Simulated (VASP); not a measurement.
# Sr2Rh (Fm-3m) in VASP: notebook

Runs on Sr2Rh. Level: PBEsol. Tasks: single point.

All numbers are computed with VASP 6.6.1; they aren't measurements. Logs are shortened: lines on timing, memory, paths and dates and some standing lists are left out, and cuts for length are marked.

**1. The cell of the first run**

The structure is cubic, space group Fm-3m (No. 225). The conventional cell has a = 6.600 Å, b = 6.600 Å, c = 6.600 Å, α = 90.00°, β = 90.00°, γ = 90.00°. Within 3.8 Å of Sr (site symmetry -43m) lie 4 Rh at 2.86 Å and 6 Sr at 3.30 Å. Within 3.8 Å of Rh (site symmetry m-3m) lie 8 Sr at 2.86 Å.

**2. Single point, PBEsol**

The input, INCAR:

```
PREC = Accurate
ENCUT = 520
EDIFF = 1E-7
ISMEAR = 0
SIGMA = 0.1
LREAL = False
LASPH = True
NELM = 100
ALGO = Fast
ISIF = 2
LWAVE = False
LCHARG = True
GGA = PS
LELF = True
LVHAR = True
NBANDS = 24
```

The input, KPOINTS:

```
Automatic mesh
0
Gamma
  12 12 12
```

The input, POSCAR:

```
Sr2Rh
1.0
    0.0000000000      3.3002157787      3.3002157787
    3.3002157787      0.0000000000      3.3002157787
    3.3002157787      3.3002157787      0.0000000000
Sr Rh
2 1
Direct
    0.7500000000      0.7500000000      0.7500000000
    0.2500000000      0.2500000000      0.2500000000
    0.0000000000      0.0000000000      0.0000000000
```

Potentials or basis: VASP PAW PBE potentials, release 64 (Sr_sv, Rh_pv).

Command:

```console
cat potpaw_PBE.64/Sr_sv/POTCAR potpaw_PBE.64/Rh_pv/POTCAR > POTCAR
mpirun -np 1 vasp_std > vasp.out
```

OUTCAR:

```text
PREC = Accurate
   ENCUT = 520
   EDIFF = 1E-7
   ISMEAR = 0
   LREAL = False
   LASPH = True
   NELM = 100
   ISIF = 2
   GGA = PS

 ion  position               nearest neighbor table
   1  0.750  0.750  0.750-   3 2.86   3 2.86   3 2.86   3 2.86   2 3.30   2 3.30   2 3.30   2 3.30
                             2 3.30   2 3.30
   2  0.250  0.250  0.250-   3 2.86   3 2.86   3 2.86   3 2.86   1 3.30   1 3.30   1 3.30   1 3.30
                             1 3.30   1 3.30
   3  0.000  0.000  0.000-   1 2.86   1 2.86   1 2.86   1 2.86   2 2.86   2 2.86   2 2.86   2 2.86

  LATTYP: Found a face centered cubic cell.
 ALAT       =     6.6004315574

  Lattice vectors:

 A1 = (   0.0000000000,   3.3002157787,   3.3002157787)
 A2 = (   3.3002157787,   0.0000000000,   3.3002157787)
 A3 = (   3.3002157787,   3.3002157787,   0.0000000000)

Analysis of symmetry for initial positions (statically):
=====================================================================
 Subroutine PRICEL returns:
 Original cell was already a primitive cell.

 Routine SETGRP: Setting up the symmetry group for a
 face centered cubic supercell.

 Subroutine GETGRP returns: Found 48 space group operations
 (whereof 48 operations were pure point group operations)
 out of a pool of 48 trial point group operations.

The static configuration has the point symmetry O_h .

Analysis of symmetry for dynamics (positions and initial velocities):
=====================================================================
 Subroutine PRICEL returns:
 Original cell was already a primitive cell.

 Routine SETGRP: Setting up the symmetry group for a
 face centered cubic supercell.

 Subroutine GETGRP returns: Found 48 space group operations
 (whereof 48 operations were pure point group operations)
 out of a pool of 48 trial point group operations.

The dynamic configuration has the point symmetry O_h .

 Subroutine INISYM returns: Found 48 space group operations
 (whereof 48 operations are pure point group operations),
 and found     1 'primitive' translations

----------------------------------------------------------------------------------------

                                     Primitive cell

  volume of cell :      71.8881

  direct lattice vectors                    reciprocal lattice vectors
     0.000000000  3.300215779  3.300215779    -0.151505245  0.151505245  0.151505245
     3.300215779  0.000000000  3.300215779     0.151505245 -0.151505245  0.151505245
     3.300215779  3.300215779  0.000000000     0.151505245  0.151505245 -0.151505245

  length of vectors
     4.667209913  4.667209913  4.667209913     0.262414782  0.262414782  0.262414782

  position of ions in fractional coordinates (direct lattice)
     0.750000000  0.750000000  0.750000000
     0.250000000  0.250000000  0.250000000
     0.000000000  0.000000000  0.000000000

  ion indices of the primitive-cell ions
   primitive index   ion index
                 1           1
                 2           2
                 3           3

----------------------------------------------------------------------------------------

 KPOINTS: Automatic mesh

Automatic generation of k-mesh.
 Grid dimensions read from file:
 generate k-points for:   12   12   12

 Generating k-lattice:

  Cartesian coordinates                     Fractional coordinates (reciprocal lattice)
    -0.012625437  0.012625437  0.012625437     0.083333333  0.000000000  0.000000000
     0.012625437 -0.012625437  0.012625437     0.000000000  0.083333333  0.000000000
     0.012625437  0.012625437 -0.012625437     0.000000000  0.000000000  0.083333333

  Length of vectors
     0.021867898  0.021867898  0.021867898

  Shift w.r.t. Gamma in fractional coordinates (k-lattice)
     0.000000000  0.000000000  0.000000000

 Subroutine IBZKPT returns following result:
 ===========================================

 Found     72 irreducible k-points:

 Following reciprocal coordinates:
            Coordinates               Weight
  0.000000  0.000000  0.000000      1.000000
  0.083333  0.000000  0.000000      8.000000
  0.166667  0.000000  0.000000      8.000000
  0.250000  0.000000  0.000000      8.000000
  0.333333  0.000000  0.000000      8.000000
  0.416667  0.000000  0.000000      8.000000
[... 16 lines left out ...]
  0.500000  0.166667  0.000000     24.000000
 -0.416667  0.166667  0.000000     24.000000
 [... further k-points ...]
   k-points           NKPTS =     72   k-points in BZ     NKDIM =     72   number of bands    NBANDS=     24
   number of dos      NEDOS =    301   number of ions     NIONS =      3
   total plane-waves  NPLWV =  46656
   dimension x,y,z NGX =    36 NGY =   36 NGZ =   36
   dimension x,y,z NGXF=    72 NGYF=   72 NGZF=   72
   ions per type =               2   1
   NGX,Y,Z   is equivalent  to a cutoff of  12.82, 12.82, 12.82 a.u.
   NGXF,Y,Z  is equivalent  to a cutoff of  25.65, 25.65, 25.65 a.u.
 SYSTEM =  unknown system
   PREC   = accura    normal or accurate (medium, high low for compatibility)
   ISTART =      0    job   : 0-new  1-cont  2-samecut
   ICHARG =      2    charge: 1-file 2-atom 10-const
   ISPIN  =      1    spin polarized calculation?
   LNONCOLLINEAR =      F non collinear calculations
   LSORBIT =      F    spin-orbit coupling
   LASPH  =      T    aspherical Exc in radial PAW
   ENCUT  =  520.0 eV  38.22 Ry    6.18 a.u.   8.68  8.68  8.68*2*pi/ulx,y,z
   NELM   =    100;   NELMIN=  2; NELMDL= -5     # of ELM steps
   EDIFF  = 0.1E-06   stopping-criterion for ELM
   LREAL  =      F    real-space projection
   EDIFFG = 0.1E-05   stopping-criterion for IOM
   NSW    =      0    number of steps for IOM
   IBRION =     -1    ionic relax: 0-MD 1-quasi-New 2-CG
   NFREE  =      0    steps in history (QN), initial steepest desc. (CG)
   ISIF   =      2    stress and relaxation
   ISYM   =      2    0-nonsym 1-usesym 2-fastsym
   POTIM  = 0.5000    time-step for ionic-motion
   TEBEG  =    0.0;   TEEND  =   0.0 temperature during run
   PSTRESS=    0.0 pullay stress
   NELECT =      35.0000    total number of electrons
   NUPDOWN=      -1.0000    fix difference up-down
   EMIN   =  10.00;   EMAX   =-10.00  energy-range for DOS
   EFERMI =   0.00;   METHOD = LEGACY
   ISMEAR =     0;   SIGMA  =   0.10  broadening in eV -4-tet -1-fermi 0-gaus
   EFERMI_NEDOS =   21; number of points for ismear=-14 and -15
   IALGO  =     68    algorithm
   IMIX   =      4    mixing-type and parameters
     AMIX     =   0.40;   BMIX     =  1.00
     AMIX_MAG =   1.60;   BMIX_MAG =  1.00
  volume/ion in A,a.u.               =      23.96       161.71
  Fermi-wavevector in a.u.,A,eV,Ry     =   1.287889  2.433758 22.567421  1.658659
  Thomas-Fermi vector in A             =   2.419876
   LORBIT       =      0    0 simple, 1 ext, 2 COOP (PROOUT), +10 PAW based schemes
   GGA     = PS    functional components
   LHFCALC =     F    Hartree Fock is set to
   AEXX    =    0.0000 exact exchange contribution
   IVDW    =     0    specifies the selected vdW correction
   LEPSILON=     F    determine dielectric tensor
   LRPA    =     F    only Hartree local field effects (RPA)
 non-spin polarized calculation
 RMM-DIIS sequential band-by-band and
 Gauss-broadening in eV      SIGMA  =   0.10
  energy-cutoff  :      520.00
  volume of cell :       71.89
 maximum number of plane-waves:      1964
   NGX = 17   NGY = 17   NGZ = 17

 number of electron      35.0000000 magnetization

 Free energy of the ion-electron system (eV)
  ---------------------------------------------------
  ext. energy  EPLUGINS =         0.00000000
  ---------------------------------------------------
  free energy    TOTEN  =       -11.13401448 eV

  energy without entropy =      -11.12041396  energy(sigma->0) =      -11.12721422

 E-fermi :   4.9489     XC(G=0): -10.4582

 val. band max:        4.9416221660   @ k =   0.1667   0.0833   0.0000
 cond. band min:       4.9533027890   @ k =   0.2500   0.0833   0.0000
 fundamental gap:      0.0116806230
 Fermi energy:         4.9489387374

 k-point     1 :       0.0000    0.0000    0.0000
  band No.  band energies     occupation
      1     -40.4381      2.00000
      2     -40.4381      2.00000
      3     -40.4381      2.00000
      4     -29.9633      2.00000
      5     -29.6096      2.00000
      6     -12.4410      2.00000
[... 16 lines left out ...]
     23      10.7289      0.00000
     24      13.2659      0.00000

 k-point     2 :       0.0833    0.0000    0.0000
  band No.  band energies     occupation
      1     -40.4383      2.00000
      2     -40.4381      2.00000
      3     -40.4381      2.00000
      4     -29.9566      2.00000
      5     -29.6156      2.00000
      6     -12.4280      2.00000
[... 16 lines left out ...]
     23      10.9793      0.00000
     24      12.7133      0.00000

 k-point     3 :       0.1667    0.0000    0.0000
  band No.  band energies     occupation
      1     -40.4388      2.00000
      2     -40.4382      2.00000
      3     -40.4382      2.00000
      4     -29.9372      2.00000
      5     -29.6330      2.00000
      6     -12.3898      2.00000
[... 16 lines left out ...]
     23      11.4605      0.00000
     24      11.8879      0.00000

 k-point     4 :       0.2500    0.0000    0.0000
  band No.  band energies     occupation
      1     -40.4395      2.00000
      2     -40.4382      2.00000
      3     -40.4382      2.00000
      4     -29.9071      2.00000
      5     -29.6604      2.00000
      6     -12.3335      2.00000
[... 16 lines left out ...]
     23      10.5921      0.00000
     24      11.5203      0.00000

 k-point     5 :       0.3333    0.0000    0.0000
  band No.  band energies     occupation
      1     -40.4403      2.00000
      2     -40.4383      2.00000
      3     -40.4383      2.00000
      4     -29.8690      2.00000
      5     -29.6956      2.00000
      6     -12.2660      2.00000
[... 451 lines left out ...]
 k-point    22 :       0.4167    0.1667    0.0000
  band No.  band energies     occupation
      1     -40.4405      2.00000
      2     -40.4387      2.00000
      3     -40.4385      2.00000
      4     -29.8463      2.00000
      5     -29.7150      2.00000
      6     -12.4070      2.00000
[... 16 lines left out ...]
     23       9.5453      0.00000
     24       9.9258      0.00000

 k-point    23 :       0.5000    0.1667    0.0000
  band No.  band energies     occupation
      1     -40.4407      2.00000
      2     -40.4389      2.00000
      3     -40.4385      2.00000
      4     -29.8081      2.00000
      5     -29.7517      2.00000
      6     -12.4259      2.00000
[... 16 lines left out ...]
     23       9.2885      0.00000
     24       9.4671      0.00000

 k-point    24 :      -0.4167    0.1667    0.0000
  band No.  band energies     occupation
      1     -40.4407      2.00000
      2     -40.4390      2.00000
      3     -40.4384      2.00000
      4     -29.7914      2.00000
      5     -29.7682      2.00000
      6     -12.4887      2.00000
[... 16 lines left out ...]
     23       9.0985      0.00000
     24       9.1950      0.00000

 [... further k-points ...]

------------------------ aborting loop because EDIFF is reached ----------------------------------------

  FORCE on cell =-STRESS in cart. coord.  units (eV):
  Direction    XX          YY          ZZ          XY          YZ          ZX
  --------------------------------------------------------------------------------------
  -------------------------------------------------------------------------------------
  Total        6.9724787      6.9724787      6.9724787      0.0000000     -0.0000000     -0.0000000
  in kB      155.3963347    155.3963347    155.3963347      0.0000000     -0.0000000     -0.0000000
  external PRESSURE =     155.3963347 kB  Pullay stress =       0.0000000 kB

 VOLUME and BASIS-vectors are now :
 -----------------------------------------------------------------------------
  energy-cutoff  :      520.00
  volume of cell :       71.89
      direct lattice vectors                 reciprocal lattice vectors
     0.000000000  3.300215779  3.300215779    -0.151505245  0.151505245  0.151505245
     3.300215779  0.000000000  3.300215779     0.151505245 -0.151505245  0.151505245
     3.300215779  3.300215779  0.000000000     0.151505245  0.151505245 -0.151505245

 POSITION                                       TOTAL-FORCE (eV/Angst)
 -----------------------------------------------------------------------------------
      4.95032      4.95032      4.95032        -0.000000      0.000000      0.000000
      1.65011      1.65011      1.65011         0.000000      0.000000     -0.000000
      0.00000      0.00000      0.00000        -0.000000     -0.000000     -0.000000
 -----------------------------------------------------------------------------------
    total drift:                                0.000000      0.000000      0.000000

  FREE ENERGIE OF THE ION-ELECTRON SYSTEM (eV)
  ---------------------------------------------------
  free  energy   TOTEN  =       -11.1340144801 eV

  energy  without entropy=      -11.1204139641  energy(sigma->0) =      -11.12721422
```

Wall time 3.3 min (1 thread of Intel Xeon Platinum 8488C (Sapphire Rapids), shared host); peak memory 0.29 GiB.

What came out:

- Free energy: -11.1340 eV
- Pressure: 15.5 GPa
- Band gap on the k mesh: zero (an odd number of electrons rules out a gap without spin polarisation)

Levels at points of the mesh, in eV from the Fermi level:
| k point | band 15 | band 16 | band 17 | band 18 | band 19 | band 20 | band 21 | band 22 |
| --- | --- | --- | --- | --- | --- | --- | --- | --- |
| (0.00, 0.00, 0.00) | -1.46 | -1.46 | -1.46 | 0.19 | 0.19 | 0.19 | 3.06 | 3.06 |
| (0.50, 0.00, 0.00) | -1.72 | -1.72 | -1.48 | -0.70 | 2.15 | 2.15 | 4.16 | 4.16 |
| (0.50, 0.50, 0.00) | -1.88 | -1.68 | -0.79 | -0.68 | 1.86 | 1.97 | 3.69 | 4.04 |

Caveat: the cell stands under pressure; the PAW data sets were made with another functional, which shifts forces and pressure a little.

**3. Single point, PBEsol**

This run uses another cell than the first one, of 26.30 Å³/atom.

The input, INCAR:

```
SYSTEM = Sr2Rh
  ALGO = Fast
  EDIFF = 1E-6
  ENCUT = 520
  GGA = PS
  ISIF = 2
  ISMEAR = 0
  LASPH = .True.
  LCHARG = .False.
  LREAL = .False.
  LWAVE = .False.
  NBANDS = 24
  NELM = 100
  PREC = Accurate
  SIGMA = 0.1
```

The input, KPOINTS:

```
k-points
0
Gamma
  10 10 10
  0 0 0
```

The input, POSCAR:

```
Sr2Rh
1.0
    0.0000000000      3.4041382729      3.4041382729
    3.4041382729      0.0000000000      3.4041382729
    3.4041382729      3.4041382729      0.0000000000
Sr Rh
2 1
Direct
    0.7500000000      0.7500000000      0.7500000000
    0.2500000000      0.2500000000      0.2500000000
    0.0000000000      0.0000000000      0.0000000000
```

Potentials or basis: VASP PAW PBE potentials, release 64 (Sr_sv, Rh_pv).

Command:

```console
cat potpaw_PBE.64/Sr_sv/POTCAR potpaw_PBE.64/Rh_pv/POTCAR > POTCAR
mpirun -np 1 vasp_std > vasp.out
```

It took 88 s on 1 thread of Intel Xeon Platinum 8488C (Sapphire Rapids), shared host; peak memory 0.25 GiB.

Results (log left out):

- Free energy: -11.6438 eV
- Pressure: 8.4 GPa
- Band gap on the k mesh: zero (an odd number of electrons rules out a gap without spin polarisation)

Levels at points of the mesh, in eV from the Fermi level:
```
           k point  band 15  band 16  band 17  band 18  band 19  band 20  band 21  band 22
(0.00, 0.00, 0.00)    -1.31    -1.31    -1.31     0.37     0.37     0.37     2.96     2.96
(0.50, 0.00, 0.00)    -1.52    -1.52    -1.49    -0.74     2.05     2.05     3.92     3.93
(0.50, 0.50, 0.00)    -1.62    -1.41    -0.84    -0.83     1.85     1.99     3.49     3.61
```

Caveat: the cell stands under pressure; the PAW data sets were made with another functional, which shifts forces and pressure a little.

[end of part 1 of 2]

The gap in the log of VASP goes by the Fermi energy; the results here count the filled bands.